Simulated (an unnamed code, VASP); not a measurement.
# TaS2 in two plane-wave programs, part 2 of 2

Wanted: the spread between two codes on one cell, functional and k mesh. Of the first pair: The structure shown is the start of the unnamed-code relaxation below; VASP solves that cell, so the two are compared at the walk's first step.

VASP 6.6.1 and the unnamed code.

So far: Starting point; the unnamed code: relaxation, revPBE; VASP: single point, revPBE, start cell, pair 1.

**3. VASP: single point, revPBE, start cell, pair 1 (continued)**

Level of this step: revPBE; plane waves and PAW (Ta_pv, S) (VASP).

Numbers of over 12 decimals in the logs are rounded to 6 here.

From OUTCAR (step 3):

```text
ion  position               nearest neighbor table
   1  0.000  0.000  0.316-   3 2.46   2 2.46   3 2.46   2 2.46   3 2.46   2 2.46
   2  0.333  0.667  0.368-   1 2.46   1 2.46   1 2.46
   3  0.333  0.667  0.265-   1 2.46   1 2.46   1 2.46

  LATTYP: Found a hexagonal cell.
 ALAT       =     3.3221810000
 C/A-ratio  =     9.0220821804

 Subroutine GETGRP returns: Found 12 space group operations
 (whereof  6 operations were pure point group operations)

The static configuration has the point symmetry C_3v.
 The point group associated with its full space group is D_3h.

 Found     10 irreducible k-points:

   k-points           NKPTS =     10   k-points in BZ     NKDIM =     10   number of bands    NBANDS=     17

   dimension x,y,z NGX =    24 NGY =   24 NGZ =  196
   dimension x,y,z NGXF=    48 NGYF=   48 NGZF=  392

   ENCUT  =  400.0 eV  29.40 Ry    5.42 a.u.   5.42  5.42 48.88*2*pi/ulx,y,z

   NELECT =      23.0000    total number of electrons

 k-points in reciprocal lattice and weights: Automatic mesh
   0.00000000  0.00000000  0.00000000       0.016
   0.12500000  0.00000000  0.00000000       0.094
   0.25000000  0.00000000  0.00000000       0.094
   0.37500000 -0.00000000  0.00000000       0.094
   0.50000000  0.00000000  0.00000000       0.047
   0.12500000  0.12500000  0.00000000       0.094
   0.25000000  0.12500000  0.00000000       0.188
   0.37500000  0.12500000  0.00000000       0.188
   0.25000000  0.25000000  0.00000000       0.094
   0.37500000  0.25000000  0.00000000       0.094

 dipolmoment           0.000000      0.000000      0.000004 electrons x Angstroem

 average (electrostatic) potential at core
       1 -46.6755       2 -94.8553       3 -94.8553

 E-fermi :  -3.6606

 k-point     1 :       0.0000    0.0000    0.0000
  band No.  band energies     occupation
    ...
      7      -6.2014      2.00000
      8      -6.2014      2.00000
      9      -5.1771      2.00000
     10      -5.0413      2.00000
     11      -5.0413      2.00000
     12      -2.5826      0.00000
     13      -0.3801      0.00000
     14      -0.3801      0.00000
     15      -0.2304      0.00000
     16      -0.2304      0.00000
    ...

 k-point     2 :       0.1250    0.0000    0.0000
  band No.  band energies     occupation
    ...
      7      -6.8098      2.00000
      8      -6.0063      2.00000
      9      -5.9493      2.00000
     10      -5.3724      2.00000
     11      -4.7247      2.00000
     12      -2.8429      0.00000
     13      -0.5098      0.00000
     14      -0.4135      0.00000
     15      -0.3636      0.00000
     16       0.0714      0.00000
    ...

 k-point     3 :       0.2500    0.0000    0.0000
  band No.  band energies     occupation
    ...
      8      -6.9278      2.00000
      9      -5.9958      2.00000
     10      -5.5453      2.00000
     11      -4.9044      2.00000
     12      -3.6289      0.69266
     13      -0.4848      0.00000
     14      -0.4720      0.00000
     15       0.0441      0.00000
     16       0.9216      0.00000
     17       2.7140      0.00000

  Total        1.7429726      1.7429724      1.7963346      0.0000003      0.0000000     -0.0000000
  in kB        9.7475141      9.7475131     10.0459394      0.0000017      0.0000000     -0.0000000
  external PRESSURE =       9.8469889 kB  Pullay stress =       0.0000000 kB

  energy-cutoff  :      400.00
  volume of cell :      286.49
      direct lattice vectors                 reciprocal lattice vectors
     3.322181000  0.000000000  0.000000000     0.301007079  0.173786475  0.000000000
    -1.661090000  2.877093000  0.000000000     0.000000000  0.347573054  0.000000000
     0.000000000  0.000000000 29.972990000     0.000000000  0.000000000  0.033363371

 POSITION                                       TOTAL-FORCE (eV/Angst)
 -----------------------------------------------------------------------------------
      0.00000      0.00000      9.48083         0.000000     -0.000000     -0.000000
      0.00000      1.91806     11.02408        -0.000000      0.000000      0.590475
      0.00000      1.91806      7.93758        -0.000000      0.000000     -0.590475
 -----------------------------------------------------------------------------------
    total drift:                               -0.000000     -0.000000      0.000063

  FREE ENERGIE OF THE ION-ELECTRON SYSTEM (eV)
  ---------------------------------------------------
  free  energy   TOTEN  =       -22.2620681344 eV

  energy  without entropy=      -22.2377140183  energy(sigma->0) =      -22.24989108

 vacuum level on the upper side and lower side of the slab         2.140         2.140

 total charge
# of ion       s       p       d       tot
------------------------------------------
    1        0.302   6.222   2.302   8.825
    2        1.353   2.402   0.000   3.755
    3        1.353   2.402   0.000   3.755
--------------------------------------------------
tot          3.008  11.025   2.302  16.335

[... 3 further parts left out ...]
```

**4. Side by side**

Known differences besides the potentials themselves: the unnamed code cuts the interaction across the vacuum, VASP repeats the sheet with a dipole correction (LDIPOL); the data sets hold 25 valence electrons in the unnamed code (on its default PAW (the set named soft_2) files) and 23 in VASP; the cutoff is 420 eV in the unnamed code and 400 eV in VASP; the unnamed code makes its cores anew for this functional, VASP keeps those of its PBE data sets. Total energies have different zeros and are not compared.

Forces (eV/Å; atoms numbered as in POSCAR):

| atom | unnamed code x, y, z | VASP x, y, z |
| --- | --- | --- |
| Ta1 | 0.000, 0.000, 0.000 | 0.000, 0.000, 0.000 |
| S2 | 0.000, 0.000, 0.587 | 0.000, 0.000, 0.590 |
| S3 | 0.000, 0.000, -0.587 | 0.000, 0.000, -0.590 |

The forces differ by 1.4 meV/Å r.m.s., which is 0.5 % of the r.m.s. force of 0.278 eV/Å (both taken over all components). Where the cell holds vacuum, a pressure given here is an average over it and none of the material.

**5. The unnamed code: relaxation, revPBE**

This run makes the geometry at which the two programs are then compared.

The structure compared here is the end of the unnamed-code relaxation.

This is the run of step 2 again, met here at its other cell.

**6. VASP: single point, revPBE, relaxed cell, pair 2**

The same cell, functional, mesh and smearing now go to VASP, with its own data sets.

The input, INCAR:

```
SYSTEM = TaS2
PREC = Accurate
ENCUT = 400
EDIFF = 1E-06
NELM = 120
ISMEAR = -1
SIGMA = 0.05
LREAL = .FALSE.
ALGO = Normal
GGA = RE
NBANDS = 17
LASPH = .TRUE.
LORBIT = 11
LWAVE = .FALSE.
LCHARG = .FALSE.
ISIF = 2
LDIPOL = .TRUE.
IDIPOL = 3
DIPOL = 0.5 0.5 0.316
LVHAR = .TRUE.
GGA_COMPAT = .FALSE.
NELMDL = -8
```

The input, POSCAR:

```
TaS2
1.0
    3.3624314023      0.0000000000      0.0000000000
   -1.6812157011      2.9119510129      0.0000000000
    0.0000000000      0.0000000000     29.9729904347
Ta S
1 2
Direct
    0.0000000000      0.0000000000      0.3163125278
    0.3333333333      0.6666666667      0.3684670019
    0.3333333333      0.6666666667      0.2641580537
```

The input, KPOINTS:

```
Automatic mesh
0
Gamma
8 8 1
0 0 0
```

The projector-augmented-wave data sets are Ta_pv and S (PBE family, release 64).

Started as:

```sh
$ mpirun -np 1 vasp_std
```

What it wrote:

```text
[banner, memory and clock lines left out]
running    1 mpi-ranks, on    1 nodes
[...]
[... a notice as in an earlier step ...]

 LDA part: xc-table for (Slater+PW92), standard interpolation
 POSCAR, INCAR and KPOINTS ok, starting setup
[...]
entering main loop
       N       E                     dE             d eps       ncg     rms          rms(c)
DAV:   1     0.124461150079E+03    0.12446E+03   -0.89200E+03   428   0.781E+02
DAV:   2    -0.977054619256E+01   -0.13423E+03   -0.13068E+03   462   0.178E+02
DAV:   3    -0.237500423665E+02   -0.13979E+02   -0.13937E+02   492   0.596E+01
DAV:   4    -0.239432175153E+02   -0.19318E+00   -0.19266E+00   501   0.844E+00
[...]
DAV:  24    -0.222947196025E+02   -0.47286E-05   -0.19144E-07   349   0.113E-03    0.360E-04
DAV:  25    -0.222947206346E+02   -0.10321E-05   -0.19038E-08   267   0.542E-04    0.154E-04
DAV:  26    -0.222947214909E+02   -0.85629E-06   -0.16924E-08   286   0.386E-04
   1 F= -.22294721E+02 E0= -.22282333E+02  d E =-.247760E-01
```

Parts of OUTCAR (step 6):

```text
  Total       -0.0232471     -0.0232471     -0.0038245     -0.0000000     -0.0000000      0.0000000
  in kB       -0.1269147     -0.1269147     -0.0208792     -0.0000000     -0.0000000      0.0000000
  external PRESSURE =      -0.0915695 kB  Pullay stress =       0.0000000 kB

 POSITION                                       TOTAL-FORCE (eV/Angst)
 -----------------------------------------------------------------------------------
      0.00000      0.00000      9.48083        -0.000000     -0.000000     -0.000000
     -0.00000      1.94130     11.04406        -0.000000      0.000000      0.006865
     -0.00000      1.94130      7.91761         0.000000     -0.000000     -0.006865
 -----------------------------------------------------------------------------------
    total drift:                                0.000000     -0.000000      0.000054

  FREE ENERGIE OF THE ION-ELECTRON SYSTEM (eV)
  ---------------------------------------------------
  free  energy   TOTEN  =       -22.2947214909 eV

  energy  without entropy=      -22.2699454643  energy(sigma->0) =      -22.28233348

[... 1 part as in an earlier step ...]

[... 2 further parts left out ...]
[key lines of the parts left out:]
E-fermi :  -3.7075
```

**7. Comparison**

What differs besides the data sets and the points named for the pairs above, as far as they apply: the data sets hold 25 valence electrons in the unnamed code (on its default PAW (the set named soft_2) files) and 23 in VASP. Total energies have different zeros and are not compared.

Where the cell holds vacuum, a pressure given here is an average over it and none of the material.

**8. What came out**

| Quantity | Value |
| --- | --- |
| r.m.s. force difference (single point, revPBE, start cell, pair 1) | 0.51 % of the r.m.s. force |
| r.m.s. force difference (single point, revPBE, relaxed cell, pair 2) | 0.57 meV/Å |

In words: The r.m.s. force difference is 0.51 % of the r.m.s. force (single point, revPBE, start cell, pair 1), within the 3 % picked in this series as the mark of a large difference. The data sets hold unlike numbers of valence electrons (25 in the unnamed code and 23 in VASP), so part of the differences may come from the potentials. How closely two codes agree says nothing of how well the functional describes the real material.

[Lines on the potential files, build, host, timing and source positions are cut from VASP's logs without a mark.]

[Logs are printed without paths, hosts, clocks, repeated set-up lines and the standing remarks that a program may print on its own settings, such as how far it seeks lower states.]

[Hosts, paths, dates, database ids (printed as entryN), source tags and the programs' standing remarks are cut or masked in the printed files.]

[VASP runs that did not converge can be left out without a line of their own.]
